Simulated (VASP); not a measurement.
# PtSe2: the band gap up a ladder of functionals, part 4 of 7

Aim: the band gap of PtSe2 at many levels of theory on one cell, with the cost of each. The start cell is built, not measured: it takes the structure of COD entry 1537200, PtS2 (space group 164 there), with some of its atoms replaced by other elements, volume scaled by an estimate. Left out of this account: 2 further runs (bands with HSE06 + SOC: it ended just at its time limit, and its output was not read; orbitals: starting orbitals for a run that is left out). LASPH is on for some levels and off for others; the table marks which.

VASP 6.6.1, plane waves and PAW; the level of theory is named at each step.

Still holding for the runs below: Spin-orbit coupling is off here; with elements this heavy it splits and shifts levels by tenths of an eV or more.

So far. Step 5 (Bands with LDA, k 4×4×3): There is no gap at this level; the bands overlap by 0.06 eV. Step 6 (Bands with PBEsol, k 4×4×3): There is no gap at this level; the bands overlap by 0.06 eV. The relaxed cell has a = 3.785, c = 5.384 Å (conventional setting).

### Step 7. Bands with r2SCAN, k 4×4×3

This step: r2SCAN; plane waves and PAW (Pt, Se) (VASP 6.6.1).

r2SCAN adds the kinetic-energy density, costs more than a GGA and is run with LASPH.

Input file INCAR:

```
SYSTEM = PtSe2
PREC = Accurate
ENCUT = 400
EDIFF = 1E-06
NELM = 100
ISMEAR = 0
SIGMA = 0.02
LREAL = .FALSE.
ALGO = Normal
METAGGA = R2SCAN
LASPH = .TRUE.
NBANDS = 24
LORBIT = 11
LWAVE = .FALSE.
LCHARG = .FALSE.
KPAR = 4
```

Input file POSCAR:

```
PtSe2
1.0
    3.7845975877      0.0000000000      0.0000000000
   -1.8922987938      3.2775575000      0.0000000000
    0.0000000000      0.0000000000      5.3840240956
Pt Se
1 2
Direct
    0.0000000000      0.0000000000      0.0000000000
    0.3333333300      0.6666666700      0.2389777842
    0.6666666700      0.3333333300      0.7610222158
```

Input file KPOINTS:

```
Automatic mesh
0
Gamma
4 4 3
0 0 0
```

Input file KPOINTS_OPT:

```
Line mode
16
Line-mode
Reciprocal
  0.00000000   0.00000000   0.00000000 GAMMA
  0.50000000   0.00000000   0.00000000 M

  0.50000000   0.00000000   0.00000000 M
  0.33333333   0.33333333   0.00000000 K

  0.33333333   0.33333333   0.00000000 K
  0.00000000   0.00000000   0.00000000 GAMMA

  0.00000000   0.00000000   0.00000000 GAMMA
  0.00000000   0.00000000   0.50000000 A

  0.00000000   0.00000000   0.50000000 A
  0.50000000   0.00000000   0.50000000 L

  0.50000000   0.00000000   0.50000000 L
  0.33333333   0.33333333   0.50000000 H

  0.33333333   0.33333333   0.50000000 H
  0.00000000   0.00000000   0.50000000 A

  0.50000000   0.00000000   0.50000000 L
  0.50000000   0.00000000   0.00000000 M

  0.33333333   0.33333333   0.00000000 K
  0.33333333   0.33333333   0.50000000 H
```

The projector-augmented-wave data sets are Pt and Se (PBE family, release 64).

Command:

```sh
mpirun -np 4 vasp_std
```

The program printed:

```text
[banner, memory and clock lines left out]
running    4 mpi-ranks, on    1 nodes
[...]
[... a notice as in an earlier step ...]

 LDA part: xc-table for (None), standard interpolation
 POSCAR, INCAR and KPOINTS ok, starting setup
[...]
entering main loop
       N       E                     dE             d eps       ncg     rms          rms(c)
DAV:   1     0.189790241405E+02    0.18979E+02   -0.82916E+03   440   0.651E+02
DAV:   2    -0.838139398430E+02   -0.10279E+03   -0.97358E+02   536   0.159E+02
DAV:   3    -0.876601685074E+02   -0.38462E+01   -0.38257E+01   544   0.300E+01
DAV:   4    -0.876843782421E+02   -0.24210E-01   -0.24208E-01   488   0.263E+00
[...]
DAV:  12    -0.814862926000E+02    0.52141E-05   -0.99982E-06   560   0.173E-02    0.705E-03
DAV:  13    -0.814862915452E+02    0.10548E-05   -0.57069E-07   416   0.515E-03    0.145E-03
DAV:  14    -0.814862917318E+02   -0.18657E-06   -0.74903E-08   304   0.172E-03
   1 F= -.81486292E+02 E0= -.81486228E+02  d E =-.126614E-03
 Start KPOINTS_OPT (optional k-point list driver)
k-point batch [1-9\144]
       N       E                     dE             ncg
DAV:   1     0.872517037944E+03   -0.38230E+03      440
DAV:   2    -0.653832978455E+02   -0.93790E+03      512
DAV:   3    -0.104176415060E+03   -0.38793E+02      536
DAV:   4    -0.104459942769E+03   -0.28353E+00      480
DAV:   5    -0.104465467396E+03   -0.55246E-02      568
DAV:   6    -0.104465613690E+03   -0.14629E-03      488
DAV:   7    -0.104465617902E+03   -0.42114E-05      560
DAV:   8    -0.104465618005E+03   -0.10275E-06      352
[...]
k-point batch [136-144\144]
       N       E                     dE             ncg
DAV:   1     0.737354452936E+03   -0.56923E+04      440
DAV:   2    -0.159019232609E+03   -0.89637E+03      568
DAV:   3    -0.190686179557E+03   -0.31667E+02      512
DAV:   4    -0.190920528063E+03   -0.23435E+00      544
DAV:   5    -0.190925149560E+03   -0.46215E-02      552
DAV:   6    -0.190925275945E+03   -0.12638E-03      568
DAV:   7    -0.190925279708E+03   -0.37627E-05      544
DAV:   8    -0.190925279802E+03   -0.93986E-07      424
```

It took 99 s on 4 MPI ranks of Intel Xeon Platinum 8488C (Sapphire Rapids), shared host; peak memory 0.69 GiB; 6 min of CPU time.

From OUTCAR (step 7):

```text
  Total       -1.1634601     -1.1634600     -0.6767270     -0.0000000     -0.0000000      0.0000000
  in kB      -27.9116205    -27.9116179    -16.2348057     -0.0000000     -0.0000000      0.0000000
  external PRESSURE =     -24.0193480 kB  Pullay stress =       0.0000000 kB

 POSITION                                       TOTAL-FORCE (eV/Angst)
 -----------------------------------------------------------------------------------
      0.00000      0.00000      0.00000         0.000000      0.000000     -0.000000
     -0.00000      2.18504      1.28666         0.000000      0.000000     -0.175501
      1.89230      1.09252      4.09736        -0.000000      0.000000      0.175501
 -----------------------------------------------------------------------------------
    total drift:                                0.000000      0.000000      0.000000

  FREE ENERGIE OF THE ION-ELECTRON SYSTEM (eV)
  ---------------------------------------------------
  free  energy   TOTEN  =       -81.4862917318 eV

  energy  without entropy=      -81.4861651179  energy(sigma->0) =      -81.48622842

[... 2 parts as in an earlier step ...]

[... 1 further part left out ...]
[key lines of the parts left out:]
E-fermi :   5.2386
```

At this level the cell is under a tension of 2.4 GPa, so at these settings it is away from equilibrium.

Electronic bands along the path, in eV, zero at the valence-band top; v1 is the highest filled band, c1 the lowest empty one:

```
          point     v4     v3     v2     v1    c1    c2    c3    c4
              Γ  -2.63  -1.17  -1.17   0.00  1.60  1.60  4.26  4.35
0.47 of the way  -3.41  -2.05  -1.69  -1.08  1.10  1.66  5.12  6.48
              M  -3.48  -3.38  -3.36  -3.02  0.82  2.09  4.67  6.12
0.53 of the way  -3.61  -3.28  -2.71  -1.86  0.53  0.89  4.60  7.13
              K  -3.79  -2.87  -1.96  -1.96  0.17  0.17  4.40  7.93
0.53 of the way  -3.49  -2.24  -2.19  -0.61  0.80  1.41  5.42  6.87
              Γ  -2.63  -1.17  -1.17   0.00  1.60  1.60  4.26  4.35
0.47 of the way  -2.64  -1.30  -1.30  -0.89  1.83  1.83  4.63  5.17
              A  -2.74  -1.89  -1.44  -1.44  2.11  2.11  5.13  6.17
0.47 of the way  -3.34  -1.65  -1.51  -1.26  0.45  1.32  4.79  6.54
              L  -3.55  -3.26  -2.93  -1.62  1.20  1.45  4.41  5.27
0.47 of the way  -3.60  -3.56  -2.47  -2.10  1.27  1.72  5.05  6.16
              H  -3.85  -3.73  -2.49  -2.49  1.68  1.68  6.36  7.54
0.47 of the way  -3.44  -1.97  -1.76  -1.69  0.46  1.24  5.41  6.68
              A  -2.74  -1.89  -1.44  -1.44  2.11  2.11  5.13  6.17
      jump to L  -3.55  -3.26  -2.93  -1.62  1.20  1.45  4.41  5.27
0.47 of the way  -3.55  -3.28  -3.13  -2.26  1.36  1.58  4.07  5.63
              M  -3.48  -3.38  -3.36  -3.02  0.82  2.09  4.67  6.12
      jump to K  -3.79  -2.87  -1.96  -1.96  0.17  0.17  4.40  7.93
0.47 of the way  -3.79  -3.28  -2.24  -2.24  0.84  0.84  5.19  7.93
              H  -3.85  -3.73  -2.49  -2.49  1.68  1.68  6.36  7.54
```

Of the projections kept (Pt, Se), the largest for each band there; the rest of the weight can lie on other orbitals:

```
point       v4       v3       v2       v1       c1       c2       c3       c4
    Γ  Pt 0.85  Se 0.89  Se 0.89  Se 0.99  Se 0.57  Se 0.57  Se 0.53  Se 0.54
    M  Pt 0.97  Se 0.89  Se 0.81  Pt 0.80  Pt 0.57  Se 0.60  Pt 0.57  Se 0.52
    K  Pt 0.98  Se 0.78  Pt 0.63  Pt 0.63  Pt 0.60  Pt 0.60  Pt 0.60  Se 0.70
    Γ  Pt 0.85  Se 0.89  Se 0.89  Se 0.99  Se 0.57  Se 0.57  Se 0.53  Se 0.54
    A  Se 0.98  Pt 0.66  Se 0.90  Se 0.90  Se 0.58  Se 0.58  Pt 0.53  Se 0.53
    L  Pt 0.94  Pt 0.90  Se 0.79  Se 0.88  Se 0.54  Pt 0.51  Pt 0.51  Se 0.76
```

The gap is 0.06 eV, indirect. So small a gap away from the labelled points may be a crossing that the sampling misses. PBE gave none; this run took 2.8 times the core time.

### Step 8. Bands with TB-mBJ, k 4×4×3

This step: TB-mBJ; plane waves and PAW (Pt, Se) (VASP 6.6.1).

TB-mBJ is a local potential fitted to gaps: it costs far less than a hybrid but gives no energy.

INCAR: that of step 7 with these lines changed.

```diff
@@ -4,3 +4,3 @@
 EDIFF = 1E-06
-NELM = 100
+NELM = 150
 ISMEAR = 0
@@ -9,3 +9,3 @@
 ALGO = Normal
-METAGGA = R2SCAN
+METAGGA = MBJ
 LASPH = .TRUE.
```

POSCAR is that of step 7.

KPOINTS is that of step 7.

KPOINTS_OPT is that of step 7.

Command:

```sh
mpirun -np 4 vasp_std
```

The program printed:

```text
[... set-up lines as in an earlier step ...]
 entering main loop
       N       E                     dE             d eps       ncg     rms          rms(c)
DAV:   1     0.132696631028E+04    0.13270E+04   -0.81127E+03   440   0.635E+02
DAV:   2     0.122712723890E+04   -0.99839E+02   -0.94609E+02   536   0.157E+02
DAV:   3     0.122359602411E+04   -0.35312E+01   -0.35139E+01   544   0.282E+01
DAV:   4     0.122357138741E+04   -0.24637E-01   -0.24635E-01   488   0.257E+00
[...]
DAV:  36     0.122780220118E+04   -0.58170E-05   -0.33711E-11   216   0.298E-05    0.680E-05
DAV:  37     0.122780220009E+04   -0.10900E-05   -0.30328E-11   216   0.251E-05    0.413E-05
DAV:  38     0.122780220001E+04   -0.83666E-07   -0.20064E-12   216   0.117E-05
   1 F= 0.12278022E+04 E0= 0.12278022E+04  d E =-.315530E-13
 Start KPOINTS_OPT (optional k-point list driver)
k-point batch [1-9\144]
       N       E                     dE             ncg
DAV:   1     0.995531057767E+03   -0.25929E+03      432
DAV:   2     0.707273873891E+02   -0.92480E+03      512
DAV:   3     0.330167790419E+02   -0.37711E+02      544
DAV:   4     0.326806874676E+02   -0.33609E+00      504
DAV:   5     0.326723379134E+02   -0.83496E-02      560
DAV:   6     0.326720621354E+02   -0.27578E-03      520
DAV:   7     0.326720528366E+02   -0.92989E-05      544
DAV:   8     0.326720525356E+02   -0.30092E-06      456
[...]
k-point batch [136-144\144]
       N       E                     dE             ncg
DAV:   1     0.870394725621E+03   -0.55593E+04      432
DAV:   2    -0.157958234951E+02   -0.88619E+03      568
DAV:   3    -0.462889411261E+02   -0.30493E+02      520
DAV:   4    -0.465703526607E+02   -0.28141E+00      560
DAV:   5    -0.465769353364E+02   -0.65827E-02      560
DAV:   6    -0.465771563002E+02   -0.22096E-03      632
DAV:   7    -0.465771620480E+02   -0.57478E-05      496
DAV:   8    -0.465771622160E+02   -0.16800E-06      416
```

It took 74 s on 4 MPI ranks; peak memory 0.68 GiB.

Parts of OUTCAR (step 8):

```text
  Total       27.0636517     27.0636492     26.8901352      0.0000000     -0.0000000      0.0000000
  in kB      649.2619565    649.2618955    645.0992637      0.0000000     -0.0000000      0.0000000
  external PRESSURE =     647.8743719 kB  Pullay stress =       0.0000000 kB

 POSITION                                       TOTAL-FORCE (eV/Angst)
 -----------------------------------------------------------------------------------
      0.00000      0.00000      0.00000        -0.000000      0.000000      0.000000
     -0.00000      2.18504      1.28666        -0.000000     -0.000000      1.803184
      1.89230      1.09252      4.09736         0.000000      0.000000     -1.803184
 -----------------------------------------------------------------------------------
    total drift:                                0.000000      0.000000      0.000000

  FREE ENERGIE OF THE ION-ELECTRON SYSTEM (eV)
  ---------------------------------------------------
  free  energy   TOTEN  =      1227.8022000087 eV

  energy  without entropy=     1227.8022000087  energy(sigma->0) =     1227.80220001

[... 2 parts as in an earlier step ...]

[... 1 further part left out ...]
[key lines of the parts left out:]
E-fermi :   5.7622
```

This functional is a potential without an energy, so its energies, forces and stress mean nothing and are not read.

Electronic bands along the path, in eV, zero at the valence-band top; v1 is the highest filled band, c1 the lowest empty one:

```
          point     v4     v3     v2     v1    c1    c2    c3    c4
              Γ  -2.53  -1.16  -1.16   0.00  1.61  1.61  4.47  4.49
0.47 of the way  -3.26  -1.97  -1.65  -1.01  1.17  1.67  5.15  6.49
              M  -3.34  -3.21  -3.18  -2.89  0.91  2.08  4.68  6.15
0.53 of the way  -3.47  -3.11  -2.60  -1.80  0.63  0.98  4.61  7.30
              K  -3.63  -2.73  -1.90  -1.90  0.32  0.32  4.46  8.04
0.53 of the way  -3.35  -2.13  -2.11  -0.62  0.91  1.46  5.36  6.89
              Γ  -2.53  -1.16  -1.16   0.00  1.61  1.61  4.47  4.49
0.47 of the way  -2.53  -1.27  -1.27  -0.82  1.83  1.83  4.75  5.29
              A  -2.54  -1.82  -1.40  -1.40  2.10  2.10  5.21  6.17
0.47 of the way  -3.20  -1.58  -1.49  -1.20  0.56  1.37  4.81  6.66
              L  -3.40  -3.14  -2.81  -1.55  1.25  1.48  4.45  5.56
0.47 of the way  -3.46  -3.40  -2.38  -2.00  1.33  1.72  5.05  6.35
              H  -3.59  -3.58  -2.40  -2.40  1.70  1.70  6.23  7.39
0.47 of the way  -3.31  -1.89  -1.69  -1.62  0.57  1.31  5.35  6.83
              A  -2.54  -1.82  -1.40  -1.40  2.10  2.10  5.21  6.17
      jump to L  -3.40  -3.14  -2.81  -1.55  1.25  1.48  4.45  5.56
0.47 of the way  -3.40  -3.15  -2.99  -2.14  1.39  1.61  4.15  5.85
              M  -3.34  -3.21  -3.18  -2.89  0.91  2.08  4.68  6.15
      jump to K  -3.63  -2.73  -1.90  -1.90  0.32  0.32  4.46  8.04
0.47 of the way  -3.63  -3.09  -2.17  -2.17  0.93  0.93  5.18  8.11
              H  -3.59  -3.58  -2.40  -2.40  1.70  1.70  6.23  7.39
```

Of the projections kept (Pt, Se), the largest for each band there; the rest of the weight can lie on other orbitals:

```
point       v4       v3       v2       v1       c1       c2       c3       c4
    Γ  Pt 0.84  Se 0.90  Se 0.90  Se 0.99  Se 0.58  Se 0.58  Se 0.58  Se 0.55
    M  Pt 0.97  Se 0.82  Se 0.90  Pt 0.78  Pt 0.55  Se 0.60  Pt 0.53  Se 0.56
    K  Pt 0.99  Se 0.80  Pt 0.61  Pt 0.61  Pt 0.58  Pt 0.58  Pt 0.52  Se 0.72
    Γ  Pt 0.84  Se 0.90  Se 0.90  Se 0.99  Se 0.58  Se 0.58  Se 0.58  Se 0.55
    A  Se 0.98  Pt 0.63  Se 0.91  Se 0.91  Se 0.58  Se 0.58  Pt 0.52  Se 0.56
    L  Pt 0.94  Pt 0.89  Se 0.81  Se 0.89  Se 0.55  Pt 0.50  Se 0.55  Se 0.76
```

The gap is 0.21 eV, indirect. PBE gave none; this run took 2.1 times the core time.

### Step 9. Starting orbitals for the hybrid

This step: PBE; plane waves and PAW (Pt, Se) (VASP 6.6.1).

A hybrid converges badly from random orbitals, so a cheap semilocal run writes a WAVECAR on the same mesh first.

Input file INCAR:

```
SYSTEM = PtSe2
PREC = Accurate
ENCUT = 400
EDIFF = 1E-05
NELM = 100
ISMEAR = 0
SIGMA = 0.02
LREAL = .FALSE.
ALGO = Normal
GGA = PE
NBANDS = 17
LORBIT = 11
LWAVE = .TRUE.
LCHARG = .FALSE.
KPAR = 4
```

POSCAR is that of step 8.

KPOINTS is that of step 8.

Command:

```sh
mpirun -np 4 vasp_std
```

The program printed:

```text
[... set-up lines as in an earlier step ...]
 entering main loop
       N       E                     dE             d eps       ncg     rms          rms(c)
DAV:   1     0.882346283165E+02    0.88235E+02   -0.85222E+03   330   0.894E+02
DAV:   2    -0.114631178562E+02   -0.99698E+02   -0.97180E+02   388   0.189E+02
DAV:   3    -0.150861738854E+02   -0.36231E+01   -0.36062E+01   369   0.381E+01
DAV:   4    -0.151106246016E+02   -0.24451E-01   -0.24446E-01   383   0.340E+00
DAV:   5    -0.151109474658E+02   -0.32286E-03   -0.32286E-03   392   0.366E-01    0.117E+01
DAV:   6    -0.145547047082E+02    0.55624E+00   -0.49868E+00   319   0.196E+01    0.739E+00
DAV:   7    -0.143065336030E+02    0.24817E+00   -0.10130E+00   319   0.936E+00    0.356E+00
DAV:   8    -0.142919904437E+02    0.14543E-01   -0.62470E-02   342   0.166E+00    0.865E-01
DAV:   9    -0.142897942978E+02    0.21961E-02   -0.70954E-03   350   0.798E-01    0.232E-01
DAV:  10    -0.142899477822E+02   -0.15348E-03   -0.12743E-03   374   0.218E-01    0.366E-02
DAV:  11    -0.142899500096E+02   -0.22274E-05   -0.67878E-05   383   0.641E-02
   1 F= -.14289950E+02 E0= -.14289508E+02  d E =-.884502E-03
 writing wavefunctions
```

Run time: 11 s. Hardware: 4 MPI ranks; peak memory 0.62 GiB.

Parts of OUTCAR (step 9):

```text
   k-points           NKPTS =      9   k-points in BZ     NKDIM =      9   number of bands    NBANDS=     17

   NELECT =      22.0000    total number of electrons

 E-fermi :   5.4025

 k-point     1 :       0.0000    0.0000    0.0000
  band No.  band energies     occupation
    ...
      6       1.6585      2.00000
      7       1.6585      2.00000
      8       2.9720      2.00000
      9       4.3599      2.00000
     10       4.3599      2.00000
     11       5.4472      0.00158
     12       6.9478      0.00000
     13       6.9478      0.00000
     14       9.1535      0.00000
     15       9.3491      0.00000
    ...

  Total        0.1422953      0.1422953     -0.3037997      0.0000000      0.0000000      0.0000000
  in kB        3.4136900      3.4136897     -7.2882112      0.0000000      0.0000000      0.0000000
  external PRESSURE =      -0.1536105 kB  Pullay stress =       0.0000000 kB

 POSITION                                       TOTAL-FORCE (eV/Angst)
 -----------------------------------------------------------------------------------
      0.00000      0.00000      0.00000         0.000000      0.000000      0.000000
     -0.00000      2.18504      1.28666        -0.000000     -0.000000      0.035727
      1.89230      1.09252      4.09736         0.000000      0.000000     -0.035727
 -----------------------------------------------------------------------------------
    total drift:                                0.000000      0.000000      0.000000

  FREE ENERGIE OF THE ION-ELECTRON SYSTEM (eV)
  ---------------------------------------------------
  free  energy   TOTEN  =       -14.2899500096 eV

  energy  without entropy=      -14.2890655076  energy(sigma->0) =      -14.28950776

[... 7 parts as in an earlier step ...]

[... 9 further parts left out ...]
```

This step gave:

```
SCF cycles              : 11
bands                   : 17
free energy (TOTEN)     : -14.29 eV
energy at zero smearing : -14.29 eV
Fermi energy            : 5.402 eV
pressure                : -0.01536 GPa
metallic                : yes
```

The run ends at a pressure of -0.02 GPa, with forces up to 0.036 eV/Å.

[end of part 4 of 7]

[Lines on the potential files, build, host, timing and source positions are cut from VASP's logs without a mark.]

[Logs are printed without paths, hosts, clocks, repeated set-up lines and the standing remarks that a program may print on its own settings, such as how far it seeks lower states.]

[Hosts, paths, dates, database ids (printed as entryN), source tags and the programs' standing remarks are cut or masked in the printed files.]

[A measured line is paired with the nearest computed mode of its activity, which favours agreement.]

[In band tables of VASP the shares of atoms and orbitals are scaled to a sum of 1 inside the atoms' spheres.]
